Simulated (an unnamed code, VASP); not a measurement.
# SnSe in two plane-wave programs, part 2 of 2

One calculation is typed for both programs; each brings its own data sets and cutoff. How far apart do they land?

VASP 6.6.1 and the unnamed code.

So far: Set-up; the unnamed code: band structure, HSE06, spin-orbit coupling.

### 3. VASP: band structure, HSE06, spin-orbit coupling

Level of this step: HSE06, spin-orbit coupling; plane waves and PAW (Sn_d, Se) (VASP).

The same cell, functional, mesh and smearing now go to VASP, with its own data sets and cutoff.

Lines of VASP's logs that name or quote its potential files are left out.

INCAR reads:

```
SYSTEM = SnSe
PREC = Accurate
ENCUT = 357
EDIFF = 1E-06
NELM = 100
ISMEAR = 0
SIGMA = 0.03
LREAL = .FALSE.
ALGO = Normal
LHFCALC = .TRUE.
AEXX = 0.25
GGA = PE
HFSCREEN = 0.2
LASPH = .TRUE.
LNONCOLLINEAR = .TRUE.
MAGMOM = 0 0 0 0 0 0
NBANDS = 32
GGA_COMPAT = .FALSE.
LSORBIT = .TRUE.
PRECFOCK = Fast
LORBIT = 11
LWAVE = .FALSE.
LCHARG = .FALSE.
KPAR = 4
```

POSCAR reads:

```
SnSe
1.0
    0.0000000000      3.0100000000      3.0100000000
    3.0100000000      0.0000000000      3.0100000000
    3.0100000000      3.0100000000      0.0000000000
Sn Se
1 1
Direct
    0.0000000000      0.0000000000      0.0000000000
    0.5000000000      0.5000000000      0.5000000000
```

KPOINTS reads:

```
Automatic mesh
0
Gamma
4 4 4
0 0 0
```

KPOINTS_OPT reads:

```
Line mode
10
Line-mode
Reciprocal
  0.00000000   0.00000000   0.00000000 GAMMA
  0.50000000   0.00000000   0.50000000 X

  0.50000000   0.00000000   0.50000000 X
  0.50000000   0.25000000   0.75000000 W

  0.50000000   0.25000000   0.75000000 W
  0.37500000   0.37500000   0.75000000 K

  0.37500000   0.37500000   0.75000000 K
  0.00000000   0.00000000   0.00000000 GAMMA

  0.00000000   0.00000000   0.00000000 GAMMA
  0.50000000   0.50000000   0.50000000 L

  0.50000000   0.50000000   0.50000000 L
  0.62500000   0.25000000   0.62500000 U

  0.62500000   0.25000000   0.62500000 U
  0.50000000   0.25000000   0.75000000 W

  0.50000000   0.25000000   0.75000000 W
  0.50000000   0.50000000   0.50000000 L

  0.50000000   0.50000000   0.50000000 L
  0.37500000   0.37500000   0.75000000 K

  0.62500000   0.25000000   0.62500000 U
  0.50000000   0.00000000   0.50000000 X
```

Potentials, in the order of the species: Sn_d and Se (PBE family, release 64).

The run is started by

```sh
$ mpirun -np 4 vasp_ncl
```

Numbers of over 12 decimals in the logs are rounded to 6 here.

The log of the run:

```text
[banner, memory and clock lines left out]
running    4 mpi-ranks, on    1 nodes
 distrk:  each k-point on    1 cores,    4 groups
 distr:  one band on    1 cores,    1 groups

 POSCAR found type information on POSCAR SnSe
 POSCAR found :  2 types and       2 ions
 LDA part: xc-table for (Slater+PW92), standard interpolation
 found WAVECAR, reading the header
 POSCAR, INCAR and KPOINTS ok, starting setup
 FFT: planning ... GRIDC
 FFT: planning ... GRID_SOFT
 FFT: planning ... GRID
 reading WAVECAR
 the WAVECAR file was read successfully
 initial charge from wavefunction
 entering main loop
       N       E                     dE             d eps       ncg     rms          rms(c)
DAV:   1    -0.987592156665E+01   -0.98759E+01   -0.10402E+00   592   0.127E+01    0.163E+00
DAV:   2    -0.988265636179E+01   -0.67348E-02   -0.68978E-02   568   0.182E+00    0.105E+00
DAV:   3    -0.987848327370E+01    0.41731E-02   -0.68870E-03   696   0.887E-01    0.645E-01
DAV:   4    -0.987769624395E+01    0.78703E-03   -0.17125E-03   592   0.370E-01    0.372E-01
DAV:   5    -0.987751140327E+01    0.18484E-03   -0.26842E-04   608   0.167E-01    0.208E-01
DAV:   6    -0.987742337120E+01    0.88032E-04   -0.46440E-05   568   0.737E-02    0.112E-01
DAV:   7    -0.987739472179E+01    0.28649E-04   -0.21869E-05   592   0.372E-02    0.592E-02
DAV:   8    -0.987738641116E+01    0.83106E-05   -0.59063E-06   520   0.182E-02    0.320E-02
DAV:   9    -0.987738409920E+01    0.23120E-05   -0.18262E-06   504   0.109E-02    0.179E-02
DAV:  10    -0.987738337982E+01    0.71938E-06   -0.61304E-07   344   0.650E-03
   1 F= -.98773834E+01 E0= -.98773834E+01  d E =-.175274E-23  mag=    -0.0000    -0.0000    -0.0000
 Start KPOINTS_OPT (optional k-point list driver)
k-point batch [1-8\100]
       N       E                     dE             ncg
DAV:   1     0.687853934920E+02   -0.11494E+04      560
DAV:   2    -0.132911724236E+04   -0.13979E+04      544
DAV:   3    -0.153257906503E+04   -0.20346E+03      576
DAV:   4    -0.154271084535E+04   -0.10132E+02      616
DAV:   5    -0.154300049798E+04   -0.28965E+00      736
DAV:   6    -0.154300643031E+04   -0.59323E-02      688
DAV:   7    -0.154300664887E+04   -0.21856E-03      768
DAV:   8    -0.154300665230E+04   -0.34305E-05      576
DAV:   9    -0.154300665243E+04   -0.12685E-06      464
[...]
k-point batch [97-100\100]
       N       E                     dE             ncg
DAV:   1     0.225810475176E+04   -0.21890E+04      280
DAV:   2     0.156126397647E+04   -0.69684E+03      264
DAV:   3     0.146541535131E+04   -0.95849E+02      320
DAV:   4     0.146114460709E+04   -0.42707E+01      312
DAV:   5     0.146102805324E+04   -0.11655E+00      416
DAV:   6     0.146102686110E+04   -0.11921E-02      376
DAV:   7     0.146102684449E+04   -0.16608E-04      408
DAV:   8     0.146102684427E+04   -0.22148E-06      264
```

Hardware: 4 MPI ranks of Intel Xeon 6975P-C (Granite Rapids), shared host.

OUTCAR, selected parts (step 3):

```text
ion  position               nearest neighbor table
   1  0.000  0.000  0.000-   2 3.01   2 3.01   2 3.01   2 3.01   2 3.01   2 3.01
   2  0.500  0.500  0.500-   1 3.01   1 3.01   1 3.01   1 3.01   1 3.01   1 3.01

  LATTYP: Found a face centered cubic cell.
 ALAT       =     6.0200000000

 Subroutine GETGRP returns: Found 48 space group operations
 (whereof 48 operations were pure point group operations)

The static configuration has the point symmetry O_h .

 Found      8 irreducible k-points:

   k-points           NKPTS =      8   k-points in BZ     NKDIM =     64   number of bands    NBANDS=     32

   dimension x,y,z NGX =    28 NGY =   28 NGZ =   28
   dimension x,y,z NGXF=    56 NGYF=   56 NGZF=   56

   ENCUT  =  357.0 eV  26.24 Ry    5.12 a.u.   6.56  6.56  6.56*2*pi/ulx,y,z

   NELECT =      20.0000    total number of electrons

 k-points in reciprocal lattice and weights: Automatic mesh
   0.00000000  0.00000000  0.00000000       0.016
   0.25000000  0.00000000  0.00000000       0.125
   0.50000000  0.00000000  0.00000000       0.062
   0.25000000  0.25000000  0.00000000       0.094
   0.50000000  0.25000000  0.00000000       0.375
  -0.25000000  0.25000000  0.00000000       0.188
   0.50000000  0.50000000  0.00000000       0.047
  -0.25000000  0.50000000  0.25000000       0.094

  exchange ACFDT corr.  =         0.00000000  see jH, gK, PRB 81, 115126

 average (electrostatic) potential at core
       1 -95.6955       2 -49.2507

 E-fermi :   5.7610

 k-point     1 :       0.0000    0.0000    0.0000
  band No.  band energies     occupation
    ...
     16       2.4287      1.00000
     17       2.9048      1.00000
     18       2.9048      1.00000
     19       2.9048      1.00000
     20       2.9048      1.00000
     21       9.8666      0.00000
     22       9.8666      0.00000
     23      10.6644      0.00000
     24      10.6644      0.00000
     25      10.6644      0.00000
    ...

 k-point     2 :       0.2500    0.0000    0.0000
  band No.  band energies     occupation
    ...
     16       2.6694      1.00000
     17       2.9831      1.00000
     18       2.9831      1.00000
     19       4.3345      1.00000
     20       4.3345      1.00000
     21       7.7602      0.00000
     22       7.7602      0.00000
     23       8.2567      0.00000
     24       8.2567      0.00000
     25       8.4799      0.00000
    ...

 k-point     3 :       0.5000    0.0000    0.0000
  band No.  band energies     occupation
    ...
     16       2.8492      1.00000
     17       3.1233      1.00000
     18       3.1233      1.00000
     19       5.5534      1.00000
     20       5.5534      1.00000
     21       6.0845      0.00000
     22       6.0845      0.00000
     23       6.8327      0.00000
     24       6.8327      0.00000
     25       7.1849      0.00000
    ...

  energy-cutoff  :      357.00
  volume of cell :       54.54
      direct lattice vectors                 reciprocal lattice vectors
     0.000000000  3.010000000  3.010000000    -0.166112957  0.166112957  0.166112957
     3.010000000  0.000000000  3.010000000     0.166112957 -0.166112957  0.166112957
     3.010000000  3.010000000  0.000000000     0.166112957  0.166112957 -0.166112957

 POSITION                                       TOTAL-FORCE (eV/Angst)
 -----------------------------------------------------------------------------------
      0.00000      0.00000      0.00000         0.000000      0.000000      0.000000
      3.01000      3.01000      3.01000        -0.000000     -0.000000     -0.000000
 -----------------------------------------------------------------------------------
    total drift:                                0.000003     -0.000001     -0.000000

  FREE ENERGIE OF THE ION-ELECTRON SYSTEM (eV)
  ---------------------------------------------------
  free  energy   TOTEN  =        -9.8773833798 eV

  energy  without entropy=       -9.8773833798  energy(sigma->0) =       -9.87738338

 Spin-Orbit-Coupling matrix elements
 Ion:    1  E_soc:     -0.0844717
 Ion:    2  E_soc:     -0.0402878

 total charge
# of ion       s       p       d       tot
------------------------------------------
    1        1.401   0.659   9.991  12.051
    2        1.501   2.309   0.026   3.836
--------------------------------------------------
tot          2.902   2.968  10.017  15.887

 magnetization (x)
# of ion       s       p       d       tot
------------------------------------------
    1        0.000   0.000  -0.000  -0.000
    2       -0.000  -0.000  -0.000  -0.000
--------------------------------------------------
tot         -0.000  -0.000  -0.000  -0.000

 magnetization (y)
# of ion       s       p       d       tot
------------------------------------------
    1        0.000  -0.000   0.000  -0.000
    2        0.000  -0.000   0.000  -0.000
--------------------------------------------------
tot          0.000  -0.000   0.000  -0.000

 magnetization (z)
# of ion       s       p       d       tot
------------------------------------------
    1       -0.000  -0.000  -0.000  -0.000
    2        0.000   0.000   0.000   0.000
--------------------------------------------------
tot         -0.000  -0.000   0.000  -0.000

[... 3 further parts left out ...]
```

### 4. Side by side

Known differences besides the PAW data sets themselves: spin-orbit coupling enters by fully relativistic files in the unnamed code and inside the spheres in VASP; exact exchange at q = 0 is treated differently, which shows on coarse meshes; VASP keeps PBE cores, the unnamed code makes them for the functional; the data sets hold 30 valence electrons in the unnamed code (fully relativistic PAW (standard-fr) files) and 20 in VASP; the cutoff is 420 eV in the unnamed code and 357 eV in VASP; VASP takes a coarser grid for exact exchange (PRECFOCK = Fast). Total energies have different zeros and are not compared.

The two programs side by side:

```csv
quantity,unnamed code,VASP,difference
gap over the path points (eV),0.213,0.202,+0.011
```

Levels at points of the path, from each program's valence-band top (eV; 8 filled, then empty):

```csv
k (reciprocal lattice),unnamed code,VASP
0.000 0.000 0.000,-5.67 -5.67 -3.19 -3.19 -2.70 -2.70 -2.70 -2.70 4.22 4.22 5.05 5.05 5.05 5.05,-5.69 -5.69 -3.19 -3.19 -2.71 -2.71 -2.71 -2.71 4.25 4.25 5.05 5.05 5.05 5.05
0.500 0.000 0.500,-6.79 -6.79 -6.49 -6.49 -4.60 -4.60 -4.30 -4.30 3.15 3.15 5.59 5.59 6.18 6.18,-6.80 -6.80 -6.49 -6.49 -4.60 -4.60 -4.31 -4.31 3.15 3.15 5.60 5.60 6.16 6.16
0.500 0.222 0.722,-7.87 -7.87 -5.80 -5.80 -5.46 -5.46 -1.39 -1.39 1.82 1.82 4.85 4.85 5.41 5.41,-7.87 -7.87 -5.80 -5.80 -5.46 -5.46 -1.41 -1.41 1.82 1.82 4.84 4.84 5.39 5.39
0.403 0.347 0.750,-8.01 -8.01 -6.01 -6.01 -4.25 -4.25 -2.66 -2.66 3.08 3.08 4.18 4.18 5.75 5.75,-8.01 -8.01 -6.01 -6.01 -4.25 -4.25 -2.67 -2.67 3.08 3.08 4.17 4.17 5.74 5.74
0.125 0.125 0.250,-7.13 -7.13 -3.48 -3.48 -2.54 -2.54 -1.33 -1.33 2.23 2.23 2.78 2.78 4.31 4.31,-7.14 -7.14 -3.49 -3.49 -2.56 -2.56 -1.35 -1.35 2.23 2.23 2.77 2.77 4.30 4.30
0.278 0.278 0.278,-7.98 -7.98 -2.92 -2.92 -2.60 -2.60 -1.08 -1.08 1.86 1.86 2.37 2.37 2.62 2.62,-7.99 -7.99 -2.92 -2.92 -2.62 -2.62 -1.10 -1.10 1.88 1.88 2.37 2.37 2.61 2.61
0.514 0.472 0.514,-9.22 -9.22 -2.86 -2.86 -2.57 -2.57 0.00 0.00 0.23 0.23 1.38 1.38 1.83 1.83,-9.22 -9.22 -2.87 -2.87 -2.58 -2.58 0.00 0.00 0.22 0.22 1.39 1.39 1.83 1.83
0.556 0.389 0.556,-8.94 -8.94 -4.16 -4.16 -3.10 -3.10 -1.37 -1.37 1.45 1.45 2.20 2.20 3.81 3.81,-8.94 -8.94 -4.16 -4.16 -3.11 -3.11 -1.38 -1.38 1.44 1.44 2.20 2.20 3.80 3.80
0.583 0.250 0.667,-7.99 -7.99 -5.99 -5.99 -4.50 -4.50 -2.38 -2.38 2.81 2.81 4.30 4.30 5.73 5.73,-8.00 -8.00 -5.99 -5.99 -4.50 -4.50 -2.39 -2.39 2.81 2.81 4.29 4.29 5.72 5.72
0.500 0.306 0.694,-8.17 -8.17 -5.41 -5.41 -5.17 -5.17 -1.24 -1.24 1.51 1.51 4.85 4.85 5.10 5.10,-8.17 -8.17 -5.41 -5.41 -5.17 -5.17 -1.26 -1.26 1.52 1.52 4.84 4.84 5.09 5.09
```

Among the levels compared (up to four filled and three empty ones at each point), filled levels agree within 18 meV and empty ones within 27 meV.

### 5. What came out

* difference in gap over the path points (band structure, HSE06, spin-orbit coupling): 0.011 eV

The difference in gap over the path points is 0.011 eV (band structure, HSE06, spin-orbit coupling), within the 0.08 eV picked in this series as the mark of a large difference. How closely two codes agree says nothing of how well the functional describes the real material.

[Lines on the potential files, build, host, timing and source positions are cut from VASP's logs without a mark.]

[Logs are printed without paths, hosts, clocks, repeated set-up lines and the standing remarks that a program may print on its own settings, such as how far it seeks lower states.]

[Hosts, paths, dates, database ids (printed as entryN), source tags and the programs' standing remarks are cut or masked in the printed files.]
